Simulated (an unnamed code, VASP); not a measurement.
# In5Cl9 (R-3c) in two plane-wave programs, part 2 of 3

One calculation is typed for both programs; each brings its own data sets. How far apart do they land? Of the first pair: The structure shown is the start of the unnamed-code relaxation below; VASP solves that cell, so the two are compared at the walk's first step.

VASP 6.6.1 and the unnamed code.

So far: The starting structure; the unnamed code: relaxation, r2SCAN.

## (3) VASP: single point, r2SCAN, start cell, pair 1

Level of this step: r2SCAN; plane waves and PAW (In_d, Cl) (VASP).

The same cell, functional, mesh and smearing now go to VASP, with its own data sets.

Lines of VASP's logs that name or quote its potential files are left out.

Input file INCAR:

```
SYSTEM = In5Cl9
PREC = Accurate
ENCUT = 440
EDIFF = 1E-06
NELM = 120
ISMEAR = -1
SIGMA = 0.01
LREAL = .FALSE.
ALGO = Normal
METAGGA = R2SCAN
LASPH = .TRUE.
NBANDS = 148
LORBIT = 11
LWAVE = .FALSE.
LCHARG = .FALSE.
ISIF = 2
GGA_COMPAT = .FALSE.
EFERMI = MIDGAP
LMIXTAU = .TRUE.
KPAR = 4
```

Input file POSCAR:

```
In5Cl9
1.0
    6.1925310000      3.5752600000      5.9476520000
   -6.1925310000      3.5752600000      5.9476520000
    0.0000000000     -7.1505190000      5.9476520000
In Cl
10 18
Direct
    0.1483264673      0.1483264673      0.1483264881
    0.3516734912      0.3516734912      0.3516735119
    0.8516734912      0.8516734912      0.8516735120
    0.6483264672      0.6483264672      0.6483264880
    0.5664893051      0.2499999792      0.9335106741
    0.2499999792      0.9335106533      0.5664893259
    0.9335106533      0.5664893051      0.2500000000
    0.4335106533      0.7499999792      0.0664893259
    0.7499999792      0.0664893051      0.4335106741
    0.0664893051      0.4335106533      0.7500000000
    0.4175457444      0.5786100266      0.7709954935
    0.5786100266      0.7709954727      0.4175457652
    0.7709954727      0.4175457444      0.5786100474
    0.7290044857      0.9213899318      0.0824542348
    0.9213899318      0.0824542140      0.7290045065
    0.0824542140      0.7290044857      0.9213899526
    0.5824542140      0.4213899318      0.2290045065
    0.4213899318      0.2290044857      0.5824542348
    0.2290044857      0.5824542140      0.4213899526
    0.2709954727      0.0786100266      0.9175457652
    0.2499999792      0.4068486210      0.0931513582
    0.0931513374      0.2499999792      0.4068486418
    0.4068486210      0.0931513374      0.2500000000
    0.7499999792      0.5931513374      0.9068486418
    0.9068486210      0.7499999792      0.5931513582
    0.5931513374      0.9068486210      0.7500000000
    0.9175457444      0.2709954727      0.0786100474
    0.0786100266      0.9175457444      0.2709954935
```

Input file KPOINTS:

```
Automatic mesh
0
Gamma
3 3 3
0 0 0
```

Potentials, in the order of the species: In_d and Cl (PBE family, release 64).

Run with:

```sh
mpirun -np 4 vasp_std
```

Numbers of over 12 decimals in the logs are rounded to 6 here.

Output:

```text
[banner, memory and clock lines left out]
running    4 mpi-ranks, on    1 nodes
 distrk:  each k-point on    1 cores,    4 groups
 distr:  one band on    1 cores,    1 groups

 POSCAR found type information on POSCAR InCl
 POSCAR found :  2 types and      28 ions
|                                                                             |
|               ----> ADVICE to this user running VASP <----                  |
|                                                                             |
|     You have a (more or less) 'large supercell' and for larger cells it     |
|     might be more efficient to use real-space projection operators.         |
|     Therefore, try LREAL= Auto in the INCAR file.                           |
|     Mind: For very accurate calculation, you might also keep the            |
|     reciprocal projection scheme (i.e. LREAL=.FALSE.).                      |
|                                                                             |

|                                                                             |
|               ----> ADVICE to this user running VASP <----                  |
|                                                                             |
|     You enforced a specific xc type in the INCAR file but a different       |
|     [... a line on the potential file left out ...]
|     I HOPE YOU KNOW WHAT YOU ARE DOING!                                     |
|                                                                             |

 LDA part: xc-table for (None), standard interpolation
 POSCAR, INCAR and KPOINTS ok, starting setup
 FFT: planning ... GRIDC
 FFT: planning ... GRID_SOFT
 FFT: planning ... GRID
 WAVECAR not read
 entering main loop
       N       E                     dE             d eps       ncg     rms          rms(c)
DAV:   1     0.271797195614E+04    0.27180E+04   -0.10078E+05  1784   0.168E+03
DAV:   2     0.244417483794E+03   -0.24736E+04   -0.24130E+04  1864   0.461E+02
DAV:   3    -0.363461781022E+03   -0.60788E+03   -0.57668E+03  2244   0.235E+02
DAV:   4    -0.425629908939E+03   -0.62168E+02   -0.61574E+02  2288   0.738E+01
DAV:   5    -0.427528407093E+03   -0.18985E+01   -0.18909E+01  2368   0.139E+01    0.232E+01
DAV:   6    -0.395807858447E+03    0.31721E+02   -0.22139E+01  2480   0.331E+01    0.171E+01
DAV:   7    -0.360010372773E+03    0.35797E+02   -0.10108E+01  2164   0.109E+01    0.376E+00
DAV:   8    -0.368105408198E+03   -0.80950E+01   -0.89639E+00  2040   0.116E+01    0.503E+00
DAV:   9    -0.367708466142E+03    0.39694E+00   -0.21279E+00  1880   0.596E+00    0.272E+00
DAV:  10    -0.367012213735E+03    0.69625E+00   -0.30689E-01  2144   0.246E+00    0.227E+00
DAV:  11    -0.367782725238E+03   -0.77051E+00   -0.42847E-01  2160   0.287E+00    0.111E+00
DAV:  12    -0.367337498893E+03    0.44523E+00   -0.40663E-01  1920   0.230E+00    0.894E-01
DAV:  13    -0.367801340311E+03   -0.46384E+00   -0.26714E-01  2064   0.210E+00    0.370E-01
DAV:  14    -0.367809290039E+03   -0.79497E-02   -0.15308E-02  2744   0.469E-01    0.452E-01
DAV:  15    -0.367788306048E+03    0.20984E-01   -0.29635E-02  1840   0.725E-01    0.332E-01
DAV:  16    -0.367826177492E+03   -0.37871E-01   -0.19605E-02  2112   0.751E-01    0.939E-02
DAV:  17    -0.367826039957E+03    0.13754E-03   -0.18049E-03  2260   0.136E-01    0.147E-01
DAV:  18    -0.367827211656E+03   -0.11717E-02   -0.19458E-04  2512   0.836E-02    0.979E-02
DAV:  19    -0.367829193332E+03   -0.19817E-02   -0.14516E-03  1852   0.161E-01    0.449E-02
DAV:  20    -0.367829229112E+03   -0.35780E-04   -0.76748E-05  2696   0.409E-02    0.375E-02
DAV:  21    -0.367829250394E+03   -0.21281E-04   -0.39809E-05  1856   0.221E-02    0.362E-02
DAV:  22    -0.367829128601E+03    0.12179E-03   -0.67307E-05  2208   0.406E-02    0.404E-02
DAV:  23    -0.367829255841E+03   -0.12724E-03   -0.10070E-04  2120   0.523E-02    0.261E-02
DAV:  24    -0.367829256001E+03   -0.16027E-06   -0.87269E-06  2104   0.103E-02
   1 F= -.36782926E+03 E0= -.36782926E+03  d E =0.000000E+00
```

Hardware: 4 MPI ranks of Intel Xeon Platinum 8488C (Sapphire Rapids), shared host.

From OUTCAR (step 3):

```text
ion  position               nearest neighbor table
   1  0.148  0.148  0.148-  27 2.43  20 2.43  28 2.43  23 2.66  22 2.66  21 2.66   2 3.63
   2  0.352  0.352  0.352-  19 2.43  18 2.43  17 2.43  23 2.66  21 2.66  22 2.66   1 3.63
   3  0.852  0.852  0.852-  16 2.43  14 2.43  15 2.43  26 2.66  25 2.66  24 2.66   4 3.63
   4  0.648  0.648  0.648-  13 2.43  12 2.43  11 2.43  26 2.66  24 2.66  25 2.66   3 3.63
   5  0.566  0.250  0.934-
   6  0.250  0.934  0.566-
   7  0.934  0.566  0.250-
   8  0.434  0.750  0.066-
   9  0.750  0.066  0.434-
  10  0.066  0.434  0.750-
  11  0.418  0.579  0.771-   4 2.43
  12  0.579  0.771  0.418-   4 2.43
  13  0.771  0.418  0.579-   4 2.43
  14  0.729  0.921  0.082-   3 2.43
  15  0.921  0.082  0.729-   3 2.43
  16  0.082  0.729  0.921-   3 2.43
  17  0.582  0.421  0.229-   2 2.43
  18  0.421  0.229  0.582-   2 2.43
  19  0.229  0.582  0.421-   2 2.43
  20  0.271  0.079  0.918-   1 2.43
  21  0.250  0.407  0.093-   2 2.66   1 2.66
  22  0.093  0.250  0.407-   1 2.66   2 2.66
  23  0.407  0.093  0.250-   1 2.66   2 2.66
  24  0.750  0.593  0.907-   4 2.66   3 2.66
  25  0.907  0.750  0.593-   3 2.66   4 2.66
  26  0.593  0.907  0.750-   3 2.66   4 2.66
  27  0.918  0.271  0.079-   1 2.43
  28  0.079  0.918  0.271-   1 2.43

  LATTYP: Found a trigonal (rhomboedric) cell.
 ALAT       =     9.3007787998
 COS(alpha) =     0.1133998946

 Subroutine GETGRP returns: Found 12 space group operations
 (whereof  6 operations were pure point group operations)

The static configuration has the point symmetry S_6 .
 The point group associated with its full space group is D_3d.

 Found      6 irreducible k-points:

   k-points           NKPTS =      6   k-points in BZ     NKDIM =      6   number of bands    NBANDS=    148

   dimension x,y,z NGX =    64 NGY =   64 NGZ =   64
   dimension x,y,z NGXF=   128 NGYF=  128 NGZF=  128

   ENCUT  =  440.0 eV  32.34 Ry    5.69 a.u.  15.91 15.91 15.91*2*pi/ulx,y,z

   NELECT =     256.0000    total number of electrons

 k-points in reciprocal lattice and weights: Automatic mesh
   0.00000000  0.00000000  0.00000000       0.037
   0.33333333 -0.00000000 -0.00000000       0.222
   0.33333333  0.33333333 -0.00000000       0.222
  -0.33333333  0.33333333  0.00000000       0.222
   0.33333333  0.33333333  0.33333333       0.074
  -0.33333333  0.33333333  0.33333333       0.222

 average (electrostatic) potential at core
       1-104.2575       2-104.2575       3-104.2575       4-104.2575       5-103.5542
       6-103.5542       7-103.5542       8-103.5542       9-103.5542      10-103.5542
      11 -95.6993      12 -95.6993      13 -95.6993      14 -95.6993      15 -95.6993
      16 -95.6993      17 -95.6993      18 -95.6993      19 -95.6993      20 -95.6993
      21 -96.1478      22 -96.1479      23 -96.1479      24 -96.1479      25 -96.1479
      26 -96.1479      27 -95.6993      28 -95.6993

 E-fermi :   2.9004

 k-point     1 :       0.0000    0.0000    0.0000
  band No.  band energies     occupation
    ...
    124       0.6230      2.00000
    125       1.2246      2.00000
    126       1.2246      2.00000
    127       1.2363      2.00000
    128       1.2363      2.00000
    129       4.6285      0.00000
    130       4.8310      0.00000
    131       5.1309      0.00000
    132       5.5948      0.00000
    133       6.0148      0.00000
    ...

 k-point     2 :       0.3333   -0.0000   -0.0000
  band No.  band energies     occupation
    ...
    124       0.7472      2.00000
    125       0.9937      2.00000
    126       1.1489      2.00000
    127       1.2142      2.00000
    128       1.2297      2.00000
    129       4.8048      0.00000
    130       4.9347      0.00000
    131       5.1240      0.00000
    132       5.3657      0.00000
    133       5.9360      0.00000
    ...

 k-point     3 :       0.3333    0.3333   -0.0000
  band No.  band energies     occupation
    ...
    124       0.9523      2.00000
    125       1.0436      2.00000
    126       1.1166      2.00000
    127       1.1558      2.00000
    128       1.2423      2.00000
    129       4.8050      0.00000
    130       4.9403      0.00000
    131       5.2046      0.00000
    132       5.3213      0.00000
    133       5.8459      0.00000
    ...

  Total       -0.4500717     -0.4500717     -0.9132338      0.0000000     -0.0000001      0.0000000
  in kB       -0.9126824     -0.9126826     -1.8519105      0.0000000     -0.0000001      0.0000000
  external PRESSURE =      -1.2257585 kB  Pullay stress =       0.0000000 kB

  energy-cutoff  :      440.00
  volume of cell :      790.08
      direct lattice vectors                 reciprocal lattice vectors
     6.192531000  3.575260000  5.947652000     0.080742430  0.046616661  0.056044523
    -6.192531000  3.575260000  5.947652000    -0.080742430  0.046616661  0.056044523
     0.000000000 -7.150519000  5.947652000     0.000000000 -0.093233321  0.056044531

 POSITION                                       TOTAL-FORCE (eV/Angst)
 -----------------------------------------------------------------------------------
      0.00000     -0.00000      2.64658        -0.000000      0.000000      0.009096
      0.00000      0.00000      6.27489        -0.000000     -0.000000     -0.009096
      0.00000      0.00000     15.19637        -0.000000     -0.000000     -0.009096
      0.00000      0.00000     11.56806        -0.000000      0.000000      0.009096
      1.95987     -3.75592     10.40839        -0.009534     -0.016513      0.000000
     -4.23266      0.18067     10.40839        -0.009534      0.016513      0.000000
      2.27279      3.57526     10.40839         0.019068      0.000000      0.000000
     -1.95987      3.75593      7.43456         0.009534      0.016513      0.000000
      4.23266     -0.18066      7.43456         0.009534     -0.016513      0.000000
     -2.27279     -3.57526      7.43456        -0.019068      0.000000      0.000000
     -0.99740     -1.95150     10.51040         0.006675      0.002230     -0.003942
     -1.19135      1.83952     10.51040        -0.001406     -0.006896     -0.003942
      2.18875      0.11198     10.51040        -0.005269      0.004666     -0.003942
     -1.19135      5.31100     10.30638        -0.001406      0.006896      0.003942
      5.19514     -1.62376     10.30638         0.006675     -0.002230      0.003942
     -4.00378     -3.68724     10.30638        -0.005269     -0.004666      0.003942
      0.99740      1.95150      7.33255        -0.006675     -0.002230      0.003942
      1.19135     -1.83952      7.33255         0.001406      0.006896      0.003942
     -2.18875     -0.11198      7.33255         0.005269     -0.004666      0.003942
      1.19135     -5.31100      7.53657         0.001406     -0.006896     -0.003942
     -0.97129      1.68232      4.46074        -0.002019      0.003497      0.000000
     -0.97129     -1.68232      4.46074        -0.002019     -0.003497      0.000000
      1.94258      0.00000      4.46074         0.004038      0.000000      0.000000
      0.97129     -1.68232     13.38222         0.002019     -0.003497      0.000000
      0.97129      1.68232     13.38222         0.002019      0.003497      0.000000
     -1.94258      0.00000     13.38222        -0.004038      0.000000      0.000000
      4.00378      3.68724      7.53657         0.005269      0.004666     -0.003942
     -5.19514      1.62376      7.53657        -0.006675      0.002230     -0.003942
 -----------------------------------------------------------------------------------
    total drift:                                0.000611      0.001569      0.002665

  FREE ENERGIE OF THE ION-ELECTRON SYSTEM (eV)
  ---------------------------------------------------
  free  energy   TOTEN  =      -367.8292560008 eV

  energy  without entropy=     -367.8292560008  energy(sigma->0) =     -367.82925600

 total charge
# of ion       s       p       d       tot
------------------------------------------
    1        0.662   0.612   9.996  11.270
    2        0.662   0.612   9.996  11.270
    3        0.662   0.612   9.996  11.270
    4        0.662   0.612   9.996  11.270
    5        1.224   0.080   9.841  11.144
    6        1.224   0.080   9.841  11.144
    7        1.224   0.080   9.841  11.144
    8        1.224   0.080   9.841  11.144
    9        1.224   0.080   9.841  11.144
   10        1.224   0.080   9.841  11.144
   11        1.610   3.544   0.000   5.154
   12        1.610   3.544   0.000   5.154
   13        1.610   3.544   0.000   5.154
   14        1.610   3.544   0.000   5.154
   15        1.610   3.544   0.000   5.154
   16        1.610   3.544   0.000   5.154
   17        1.610   3.544   0.000   5.154
   18        1.610   3.544   0.000   5.154
   19        1.610   3.544   0.000   5.154
   20        1.610   3.544   0.000   5.154
   21        1.613   3.552   0.000   5.165
   22        1.613   3.552   0.000   5.165
   23        1.613   3.552   0.000   5.165
   24        1.613   3.552   0.000   5.165
   25        1.613   3.552   0.000   5.165
   26        1.613   3.552   0.000   5.165
   27        1.610   3.544   0.000   5.154
   28        1.610   3.544   0.000   5.154
--------------------------------------------------
tot         38.987  66.770  99.033 204.790

[... 3 further parts left out ...]
```

The run ends at a pressure of -0.12 GPa, with forces up to 0.019 eV/Å.

## (4) Side by side

Known differences besides the potentials themselves: VASP keeps PBE cores, the unnamed code makes them for the functional; the cutoff is 500 eV in the unnamed code and 440 eV in VASP. Total energies have different zeros and are not compared.

The largest component of a force difference here is 15 meV/Å. VASP's last cycles still show a density residual of 3e-03, so its state may not be settled.

## (5) the unnamed code: relaxation, r2SCAN

This run makes the geometry at which the two programs are then compared. The cell compared in this pair holds 791.59 Å³, against 790.08 Å³ for the pair before.

The structure compared here is the end of the unnamed-code relaxation.

This is the run of step 2 again, met here at its other cell.

(Part 2 of 3 ends here.)

[Lines on the potential files, build, host, timing and source positions are cut from VASP's logs without a mark.]

[Logs are printed without paths, hosts, clocks, repeated set-up lines and the standing remarks that a program may print on its own settings, such as how far it seeks lower states.]

[Hosts, paths, dates, database ids (printed as entryN), source tags and the programs' standing remarks are cut or masked in the printed files.]

[VASP runs that did not converge can be left out without a line of their own.]
